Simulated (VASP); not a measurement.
# CuSe2: cell size against the level of theory, part 3 of 3

Aim: relax CuSe2 at several levels and hold each cell against experiment. The start is a cell from a database of measured crystal structures.

VASP 6.6.1, plane waves and PAW; the level of theory is named at each step.

Still holding for the runs below: This run has no spin polarisation, although Cu can carry a moment. The k-mesh is coarse for a metal.

So far. Step 3 (Relaxation with LDA): It ends at 18.30 Å³/atom, -5.8 % from the start, with -0.05 GPa left. The conventional cell has a = 4.929, b = 6.069 and c = 3.671 Å. Step 4 (Relaxation with PBE): It ends at 19.97 Å³/atom, +2.8 % from the start, with 0.01 GPa left. The conventional cell has a = 5.048, b = 6.261 and c = 3.792 Å.

## (5) Relaxation with r2SCAN

This step: r2SCAN, no spin polarisation; plane waves and PAW (Cu, Se) (VASP 6.6.1).

r2SCAN adds the kinetic-energy density, costs more than a GGA and is run with LASPH.

File INCAR:

```
SYSTEM = CuSe2
PREC = Accurate
ENCUT = 520
EDIFF = 1E-06
NELM = 100
ISMEAR = -1
SIGMA = 0.05
LREAL = .FALSE.
ALGO = Normal
METAGGA = R2SCAN
LASPH = .TRUE.
NBANDS = 29
LORBIT = 11
LWAVE = .FALSE.
LCHARG = .FALSE.
KPAR = 2
IBRION = 2
NSW = 60
ISIF = 3
EDIFFG = -0.01
```

File POSCAR:

```
CuSe2
1.0
    5.0252000000      0.0000000000      0.0000000000
    0.0000000000      6.1941000000      0.0000000000
    0.0000000000      0.0000000000      3.7447000000
Cu Se
2 4
Direct
    0.0000000000      0.0000000000      0.0000000000
    0.5000000000      0.5000000000      0.5000000000
    0.8165000000      0.6151000000      0.0000000000
    0.1835000000      0.3849000000      0.0000000000
    0.3165000000      0.8849000000      0.5000000000
    0.6835000000      0.1151000000      0.5000000000
```

File KPOINTS:

```
Automatic mesh
0
Gamma
4 3 5
0 0 0
```

Potentials, in the order of the species: Cu and Se (PBE family, release 64).

Run with:

```bash
mpirun -np 2 vasp_std
```

The program printed:

```text
[banner, memory and clock lines left out]
running    2 mpi-ranks, on    1 nodes
[...]
[... a notice as in an earlier step ...]

 LDA part: xc-table for (None), standard interpolation
 POSCAR, INCAR and KPOINTS ok, starting setup
[...]
entering main loop
       N       E                     dE             d eps       ncg     rms          rms(c)
DAV:   1     0.337710877190E+03    0.33771E+03   -0.20310E+04  1044   0.180E+03
DAV:   2    -0.371026153630E+02   -0.37481E+03   -0.36051E+03  1054   0.389E+02
DAV:   3    -0.871061985261E+02   -0.50004E+02   -0.48015E+02  1451   0.158E+02
DAV:   4    -0.897226668032E+02   -0.26165E+01   -0.25785E+01  1408   0.353E+01
[...]
DAV:  16    -0.797349665220E+02    0.18078E-05   -0.33816E-06  1007   0.570E-02    0.567E-03
DAV:  17    -0.797349650535E+02    0.14685E-05   -0.21926E-06   811   0.217E-02    0.142E-03
DAV:  18    -0.797349649687E+02    0.84824E-07   -0.12678E-06   617   0.140E-02
   1 F= -.79734965E+02 E0= -.79719915E+02  d E =-.797350E+02
[... from here on, the cycles between the ionic steps are left out ...]
   2 F= -.79736756E+02 E0= -.79722247E+02  d E =-.179142E-02
   3 F= -.79738421E+02 E0= -.79723678E+02  d E =-.345589E-02
   4 F= -.79738993E+02 E0= -.79724270E+02  d E =-.572449E-03
   5 F= -.79739366E+02 E0= -.79724697E+02  d E =-.944897E-03
   6 F= -.79739719E+02 E0= -.79724850E+02  d E =-.353088E-03
   7 F= -.79739809E+02 E0= -.79724837E+02  d E =-.442751E-03
   8 F= -.79739803E+02 E0= -.79724626E+02  d E =-.436948E-03
   9 F= -.79739836E+02 E0= -.79724782E+02  d E =-.469788E-03
  10 F= -.79739787E+02 E0= -.79724672E+02  d E =0.485912E-04
  11 F= -.79739875E+02 E0= -.79724797E+02  d E =-.399100E-04
[...]
reached required accuracy - stopping structural energy minimisation
```

Wall time 9.2 min (2 MPI ranks of AMD EPYC 9R45, shared host); peak memory 0.47 GiB; 16 min of CPU time.

Parts of OUTCAR (step 5):

```text
  Total       -0.0065392      0.0156309     -0.0544771      0.0000000      0.0000000      0.0000000
  in kB       -0.0893271      0.2135236     -0.7441764      0.0000000      0.0000000      0.0000000
  external PRESSURE =      -0.2066600 kB  Pullay stress =       0.0000000 kB

 POSITION                                       TOTAL-FORCE (eV/Angst)
 -----------------------------------------------------------------------------------
     -0.00000      0.00000      0.00000        -0.000000      0.000000      0.000000
      2.51383      3.10723      1.87693         0.000000      0.000000      0.000000
      4.09129      3.81595      0.00000        -0.000919     -0.003821      0.000000
      0.93638      2.39851      0.00000         0.000919      0.003821      0.000000
      1.57746      5.50575      1.87693        -0.000919      0.003821     -0.000000
      3.45021      0.70872      1.87693         0.000919     -0.003821      0.000000
 -----------------------------------------------------------------------------------
    total drift:                               -0.000000      0.000000     -0.000000

  FREE ENERGIE OF THE ION-ELECTRON SYSTEM (eV)
  ---------------------------------------------------
  free  energy   TOTEN  =       -79.7398754558 eV

  energy  without entropy=      -79.7097192240  energy(sigma->0) =      -79.72479734

[... 2 parts as in an earlier step ...]

[... 2 further parts left out ...]
[key lines of the parts left out:]
E-fermi :   4.7901
```

Relaxation path:

```
step  energy less that of the first step (eV)  largest force (eV/Å)  pressure (GPa)  volume (Å³)
   1                                   0.0000                0.1701            0.66       116.56
   2                                  -0.0018                0.0856           -0.63       117.91
   3                                  -0.0035                0.0548           -0.11       117.34
   4                                  -0.0040                0.0397           -0.04       117.20
   5                                  -0.0044                0.0288            0.08       116.93
   6                                  -0.0048                0.0136            0.08       117.05
   7                                  -0.0048                0.0072            0.04       117.11
   8                                  -0.0048                0.0150            0.05       117.23
   9                                  -0.0049                0.0065            0.09       117.16
  10                                  -0.0048                0.0150           -0.16       117.48
  11                                  -0.0049                0.0039           -0.02       117.29
```

```
conventional cell, symmetrised  before  after  change
                         a (Å)   5.025  5.028  +0.0 %
                         b (Å)   6.194  6.214  +0.3 %
                         c (Å)   3.745  3.754  +0.2 %
              volume (Å³/atom)   19.43  19.55  +0.6 %
```

The atoms that moved most (Å, as changes of fractional coordinates times the final cell):

| atom | dx | dy | dz | length |
| --- | --- | --- | --- | --- |
| Se3 | -0.014 | -0.007 | 0.000 | 0.015 |
| Se6 | 0.014 | -0.007 | 0.000 | 0.015 |
| Se5 | -0.014 | 0.007 | 0.000 | 0.015 |
| Se4 | 0.014 | 0.007 | 0.000 | 0.015 |

The relaxed structure:

```xyz
6
Lattice="5.0277 0.0000 0.0000 0.0000 6.2145 0.0000 0.0000 0.0000 3.7539" Properties=species:S:1:pos:R:3 pbc="T T T"
Cu    0.0000    0.0000    0.0000
Cu    2.5138    3.1072    1.8769
Se    4.0913    3.8160    0.0000
Se    0.9364    2.3985    0.0000
Se    1.5775    5.5057    1.8769
Se    3.4502    0.7087    1.8769
```

It ends at 19.55 Å³/atom, +0.6 % from the start, with -0.02 GPa left. The conventional cell has a = 5.028, b = 6.214 and c = 3.754 Å.

## (6) Relaxation with PBEsol + D3(BJ)

This step: PBEsol with D3(BJ), no spin polarisation; plane waves and PAW (Cu, Se) (VASP 6.6.1).

A dispersion term adds the long-range attraction that semilocal functionals lack. D3 with Becke-Johnson damping keeps a finite attraction at short range.

INCAR: that of step 5 with these lines changed.

```diff
@@ -9,5 +9,6 @@
 ALGO = Normal
-METAGGA = R2SCAN
+GGA = PS
+IVDW = 12
+NBANDS = 29
 LASPH = .TRUE.
-NBANDS = 29
 LORBIT = 11
```

POSCAR is that of step 5.

KPOINTS is that of step 5.

Run with:

```bash
mpirun -np 2 vasp_std
```

The program printed:

```text
[banner, memory and clock lines left out]
running    2 mpi-ranks, on    1 nodes
[...]
[... a notice as in an earlier step ...]

 LDA part: xc-table for (Slater+PW92), standard interpolation
 POSCAR, INCAR and KPOINTS ok, starting setup
[...]
entering main loop
       N       E                     dE             d eps       ncg     rms          rms(c)
[... 16 cycles as in an earlier step ...]
   1 F= -.26852477E+02 E0= -.26838128E+02  d E =-.268525E+02
[... from here on, the cycles between the ionic steps are left out ...]
   2 F= -.27000515E+02 E0= -.26988676E+02  d E =-.148038E+00
   3 F= -.27004563E+02 E0= -.26992435E+02  d E =-.152086E+00
   4 F= -.27022748E+02 E0= -.27011540E+02  d E =-.181850E-01
   5 F= -.27024271E+02 E0= -.27012985E+02  d E =-.197086E-01
   6 F= -.27025537E+02 E0= -.27014440E+02  d E =-.126583E-02
   7 F= -.27025917E+02 E0= -.27014958E+02  d E =-.164525E-02
   8 F= -.27026291E+02 E0= -.27015535E+02  d E =-.374590E-03
   9 F= -.27026354E+02 E0= -.27015542E+02  d E =-.437022E-03
  10 F= -.27026354E+02 E0= -.27015550E+02  d E =-.437044E-03
  11 F= -.27026338E+02 E0= -.27015557E+02  d E =-.421266E-03
  12 F= -.27026353E+02 E0= -.27015553E+02  d E =-.436228E-03
  13 F= -.27026348E+02 E0= -.27015557E+02  d E =-.430822E-03
  14 F= -.27026352E+02 E0= -.27015554E+02  d E =-.435202E-03
  15 F= -.27026359E+02 E0= -.27015578E+02  d E =-.733657E-05
  16 F= -.27026402E+02 E0= -.27015613E+02  d E =-.500948E-04
  17 F= -.27026402E+02 E0= -.27015614E+02  d E =-.504331E-04
[...]
reached required accuracy - stopping structural energy minimisation
```

Elapsed: 3.2 min, on 2 MPI ranks; peak memory 0.47 GiB; 5.6 min of CPU time.

OUTCAR, selected parts (step 6):

```text
 Edisp (eV)   -2.32337

 Edisp (eV)   -2.32317

  Total      -0.03516    -0.01402    -0.02913     0.00000     0.00000     0.00000
  in kB      -0.51869    -0.20691    -0.42982     0.00000     0.00000     0.00000
  external pressure =       -0.39 kB  Pullay stress =        0.00 kB

 POSITION                                       TOTAL-FORCE (eV/Angst)
 -----------------------------------------------------------------------------------
      0.00000      0.00000      0.00000         0.000000     -0.000000      0.000000
      2.46107      3.02470      1.82361        -0.000000     -0.000000      0.000000
      3.98477      3.74894      0.00000        -0.007385      0.005222      0.000000
      0.93737      2.30047      0.00000         0.007385     -0.005222     -0.000000
      1.52370      5.32517      1.82361        -0.007385     -0.005222      0.000000
      3.39844      0.72424      1.82361         0.007385      0.005222     -0.000000
 -----------------------------------------------------------------------------------
    total drift:                                0.000000      0.000000     -0.000000

  FREE ENERGIE OF THE ION-ELECTRON SYSTEM (eV)
  ---------------------------------------------------
  free  energy   TOTEN  =       -27.0264023440 eV

  energy  without entropy=      -27.0048250156  energy(sigma->0) =      -27.01561368

[... 2 parts as in an earlier step ...]

[... 2 further parts left out ...]
[key lines of the parts left out:]
E-fermi :   5.7909
```

It ends at 18.10 Å³/atom, -6.8 % from the start, with -0.04 GPa left. The conventional cell has a = 4.922, b = 6.049 and c = 3.647 Å. Against plain PBEsol, the dispersion term moves a by -0.9 %, b by -1.2 % and c by -1.7 %.

## (7) The cells as a table

This step: relaxed cells at several levels; plane waves and PAW (VASP 6.6.1).

This step runs nothing: it gathers the runs above.

Lengths are those of the conventional cell; cost is the wall time of each run, as given at its step, times its ranks, without the set-up around it. Results by level, by row:

```
          level  volume (Å³/atom)  change from the start (%)  a (Å)  b (Å)  c (Å)  cost (core minutes)
         PBEsol             18.82                       -3.1  4.968  6.125  3.711                  3.7
            LDA              18.3                       -5.8  4.929  6.069  3.671                 4.87
            PBE             19.97                        2.8  5.048  6.261  3.792                 4.37
         r2SCAN             19.55                        0.6  5.028  6.214  3.754                 18.4
PBEsol + D3(BJ)              18.1                       -6.8  4.922  6.049  3.647                 6.33
```

## (8) Summary of results

| Item | Value |
| --- | --- |
| volume, PBEsol | 18.82 Å³/atom |
| volume, LDA | 18.30 Å³/atom |
| volume, PBE | 19.97 Å³/atom |
| volume, r2SCAN | 19.55 Å³/atom |
| volume, PBEsol + D3(BJ) | 18.10 Å³/atom |

In words: For CuSe2 the levels give volumes between 18.10 Å³/atom (PBEsol + D3(BJ)) and 19.97 Å³/atom (PBE), a spread of 10.3 %, while the cost of the finished runs spans a factor of 5.0. Against the volume of the start, a cell from experiment, r2SCAN comes nearest (+0.6 %) and PBEsol + D3(BJ) lies farthest (-6.8 %); thermal expansion is in that cell alone. Within 2 % of it: r2SCAN. The costs hold the number of ionic steps as well as the price of the functional. Against the listed lengths the levels give a from -2.1 % to +0.4 %, b from -2.3 % to +1.1 % and c from -2.6 % to +1.3 %. Adding D3(BJ) to PBEsol changes the volume by -3.8 % (a by -0.9 %, b by -1.2 % and c by -1.7 %). Within 0.02 Å all end in space group Pnnm; the runs can't lower the symmetry of the start. The k-sampling is coarse for a metal, so the Fermi level, pressures and the shape of the cell carry errors. Magnetism was not tested. Each is a single relaxation on the plane waves of the start cell, so larger changes of volume carry a basis-set error that was not tested here. Zero-point and thermal expansion are not included.

[Lines on the potential files, build, host, timing and source positions are cut from VASP's logs without a mark.]

[Logs are printed without paths, hosts, clocks, repeated set-up lines and the standing remarks that a program may print on its own settings, such as how far it seeks lower states.]

[Hosts, paths, dates, database ids (printed as entryN), source tags and the programs' standing remarks are cut or masked in the printed files.]

[A measured line is paired with the nearest computed mode of its activity, which favours agreement.]

[In band tables of VASP the shares of atoms and orbitals are scaled to a sum of 1 inside the atoms' spheres.]
